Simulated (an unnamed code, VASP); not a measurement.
# CaF2 (Fluorite) in two plane-wave programs, part 2 of 2

Wanted: the spread between two codes on one cell, functional and k mesh. The cell is taken from a series of VASP runs on this material, whose earlier steps may have relaxed, scaled or displaced it; both programs get it as it stands.

VASP 6.6.1 and the unnamed code.

So far. Step 4 (Side by side): The walks stopped with -0.03 GPa left in the unnamed code and -0.06 GPa in VASP; each walk ends within a tolerance, so the volume difference is uncertain by about these residues over the bulk modulus, most in soft cells.

### 5. The unnamed code: relaxation of cell and atoms, r2SCAN with rVV10

Level of this step: the unnamed code beside VASP: Kohn-Sham DFT, plane waves, r2SCAN with rVV10 (unnamed code).

The relaxed volume is the usual yardstick between codes: its relative difference is about their pressure difference at one cell divided by the bulk modulus. The cell compared in this pair holds 40.05 Å³, against 41.96 Å³ for the pair before.

The cell is taken from a series of VASP runs on this material, whose earlier steps may have relaxed, scaled or displaced it; both programs get it as it stands.

Input file input.yaml:

```yaml
crystal:
  lattice:
    - [0.0, 2.715590933, 2.715590933]
    - [2.715590933, 0.0, 2.715590933]
    - [2.715590933, 2.715590933, 0.0]
  atoms:
    - { symbol: Ca, position: [0.0, 0.0, 0.0] }
    - { symbol: F, position: [0.75, 0.75, 0.75] }
    - { symbol: F, position: [0.25, 0.25, 0.25] }
hamiltonian:
  xc: r2scan
  pseudopotentials: { kind: paw }
  dispersion: rvv10
kpoints:
  mp_grid: { grid: [8, 8, 8] }
scf:
  occupations: { method: gaussian, width: 0.03 }
relax:
  f_tol: 0.01
  max_steps: 60
  cell: { stress_tol: 0.05 }
output:
  forces: true
  stress: true
  write_density: true
  write_potential: true
  elf: true
  volumetric_format: npy
```

Run with:

```console
> dft run input.yaml --threads 4 --pin off --max-ram 9216MiB --backend cpu --events-out ev --progress --plain --runs-dir out
```

Numbers of over 12 decimals in the logs are rounded to 6 here.

The program printed:

```text
[...]
Crystal: 3 atoms, lattice volume = 40.052 Å³
Basis set: ecut = 500 eV, 965 PW (Γ), exchange–correlation on 128×128×128 points (64 copies of the dense FFT grid, shifted against one another)
Bands: 16, of which v1, the nominal top of the filled ones, is band 12 counted from 1 (11 counted from 0)
Symmetry: 48 space group operations
[...]
k-points: 29 of 512
[...]
k-point 28: bands = [... 8 lower, 1.9044, 1.9044, 2.6971, 2.8774, 12.0638, 13.6460, 13.9874, 13.9874]
--- Relaxed structure (3 steps of the walk, 3 accepted, 1 SCFs on fresh bases) ---
[...]
cell:  # Å, volume = 39.7461 Å³
    - [0.0, 2.708662, 2.708662]
    - [2.708662, 0, 2.708662]
    - [2.708662, 2.708662, 0]
  atoms:
    - { symbol: Ca, position: [0, 0, 0] }
    - { symbol: F, position: [0.750000, 0.750000, 0.750000] }
    - { symbol: F, position: [0.25, 0.25, 0.25] }
[key lines of the parts left out:]
SCF converged after 5 iterations
Free energy (F): -3446.729637 eV
Fermi energy:    6.960782 eV
P = ⅓ Tr σ = 0.0094 GPa (0.094 kbar)
```

It took 8.2 s on 4 threads of Arm Neoverse N1, shared host; peak memory 0.46 GiB.

### 6. VASP: relaxation of cell and atoms, r2SCAN with rVV10

The same cell, functional, mesh and smearing now go to VASP, with its own data sets and cutoff.

Input file INCAR:

```
SYSTEM = CaF2
PREC = Accurate
ENCUT = 520
EDIFF = 1E-06
NELM = 100
ISMEAR = 0
SIGMA = 0.03
LREAL = .FALSE.
ALGO = Normal
METAGGA = R2SCAN
LUSE_VDW = .TRUE.
IVDW_NL = 2
BPARAM = 11.95
CPARAM = 0.0093
LASPH = .TRUE.
NBANDS = 18
LORBIT = 11
LWAVE = .FALSE.
LCHARG = .FALSE.
KPAR = 8
IBRION = 2
NSW = 50
ISIF = 3
EDIFFG = -0.006
```

Input file POSCAR:

```
CaF2
1.0
    0.0000000000      2.7155909330      2.7155909330
    2.7155909330      0.0000000000      2.7155909330
    2.7155909330      2.7155909330      0.0000000000
Ca F
1 2
Direct
    0.0000000000      0.0000000000      0.0000000000
    0.7500000000      0.7500000000      0.7500000000
    0.2500000000      0.2500000000      0.2500000000
```

Input file KPOINTS:

```
Automatic mesh
0
Gamma
8 8 8
0 0 0
```

PAW data sets: Ca_sv and F (PBE family, release 64).

Run with:

```console
> mpirun -np 8 vasp_std
```

The program printed:

```text
[banner, memory and clock lines left out]
running    8 mpi-ranks, on    1 nodes
[...]
[... a notice as in an earlier step ...]

|                                                                             |
|               ----> ADVICE to this user running VASP <----                  |
|                                                                             |
|     You have switched on vdW-DFT.                                           |
|     This routine was written and supplied by Jiri Klimes. We recommend      |
|     that you carefully read and cite the following publications:            |
|       J. Klimes, D.R. Bowler, A. Michelides                                 |
|          J. Phys.: Cond Matt. 22 022201 (2010)                              |
|       J. Klimes, D.R. Bowler, A. Michelides                                 |
|          Phys. Rev. B. 83, 195131 (2011)                                    |
|     and references therein.                                                 |
[...]
DAV:   5    -0.251923927439E+02   -0.97038E-07   -0.16809E-07   578   0.424E-03
Total rVV10 correction in eV:      0.7534090    24.0018664
Total rVV10 correction in eV:      0.7534090    24.0018664
Total rVV10 correction in eV:      0.7534090    24.0018664
Total rVV10 correction in eV:      0.7534090    24.0018664
Total rVV10 correction in eV:      0.7534090    24.0018664
Total rVV10 correction in eV:      0.7534090    24.0018664
Total rVV10 correction in eV:      0.7534090    24.0018664
Total rVV10 correction in eV:      0.7534090    24.0018664
Total rVV10 correction in eV:      0.7534150    24.0018664
Total rVV10 correction in eV:      0.7534150    24.0018664
Total rVV10 correction in eV:      0.7534150    24.0018664
Total rVV10 correction in eV:      0.7534150    24.0018664
Total rVV10 correction in eV:      0.7534150    24.0018664
Total rVV10 correction in eV:      0.7534150    24.0018664
Total rVV10 correction in eV:      0.7534150    24.0018664
Total rVV10 correction in eV:      0.7534150    24.0018664
   2 F= -.25192393E+02 E0= -.25192393E+02  d E =-.608966E-06
 trial-energy change:   -0.000001  1 .order   -0.000006   -0.000017    0.000005
 step:   0.4208(harm=  0.7578)  dis= 0.00000  next Energy=   -25.192395 (dE=-0.317E-05)
 reached required accuracy - stopping structural energy minimisation
```

From OUTCAR (step 6):

```text
  Total        0.0059776      0.0059776      0.0059776     -0.0000000      0.0000000     -0.0000000
  in kB        0.2393339      0.2393339      0.2393339     -0.0000000      0.0000000     -0.0000000
  external PRESSURE =       0.2393339 kB  Pullay stress =       0.0000000 kB

 POSITION                                       TOTAL-FORCE (eV/Angst)
 -----------------------------------------------------------------------------------
      2.71477      5.42955      2.71477         0.000000     -0.000000     -0.000000
      4.07216      4.07216      4.07216        -0.000000     -0.000000     -0.000000
      1.35739      1.35739      1.35739         0.000000      0.000000      0.000000
 -----------------------------------------------------------------------------------
    total drift:                                0.000000     -0.000000      0.000000

  FREE ENERGIE OF THE ION-ELECTRON SYSTEM (eV)
  ---------------------------------------------------
  free  energy   TOTEN  =       -25.1923927439 eV

  energy  without entropy=      -25.1923927439  energy(sigma->0) =      -25.19239274

[... 2 parts as in an earlier step ...]

[... 2 further parts left out ...]
[key lines of the parts left out:]
E-fermi :  -1.2338
```

### 7. Side by side

What differs besides the data sets and the points named for the pairs above, as far as they apply: VASP keeps PBE cores, the unnamed code makes them for the functional; the cutoff is 500 eV in the unnamed code and 520 eV in VASP. Total energies have different zeros and are not compared.

Both answers:

| quantity | unnamed code | VASP | difference |
| --- | --- | --- | --- |
| volume (Å³) | 39.75 | 40.02 | -0.67 % |
| edge a after relaxation, in the typed setting (Å) | 3.831 | 3.839 | -0.23 % |

The walks stopped with 0.01 GPa left in the unnamed code and 0.02 GPa in VASP; each walk ends within a tolerance, so the volume difference is uncertain by about these residues over the bulk modulus, most in soft cells.

### 8. Summary of results

```yaml
difference_in_volume_relaxation_of_cell_and_atoms_pbe: -0.32 %
difference_in_volume_relaxation_of_cell_and_atoms_r2scan_with_rvv10: -0.67 %
```

The difference in volume is -0.67 % (relaxation of cell and atoms, r2SCAN with rVV10), within the 1.2 % picked in this series as the mark of a large difference, as far as the stopping tolerances let one tell. Such differences can come from data sets, numerical settings and the points named under the comparisons, not from the functional's error against experiment.

[Lines on the potential files, build, host, timing and source positions are cut from VASP's logs without a mark.]

[Logs are printed without paths, hosts, clocks, repeated set-up lines and the standing remarks that a program may print on its own settings, such as how far it seeks lower states.]

[Hosts, paths, dates, database ids (printed as entryN), source tags and the programs' standing remarks are cut or masked in the printed files.]
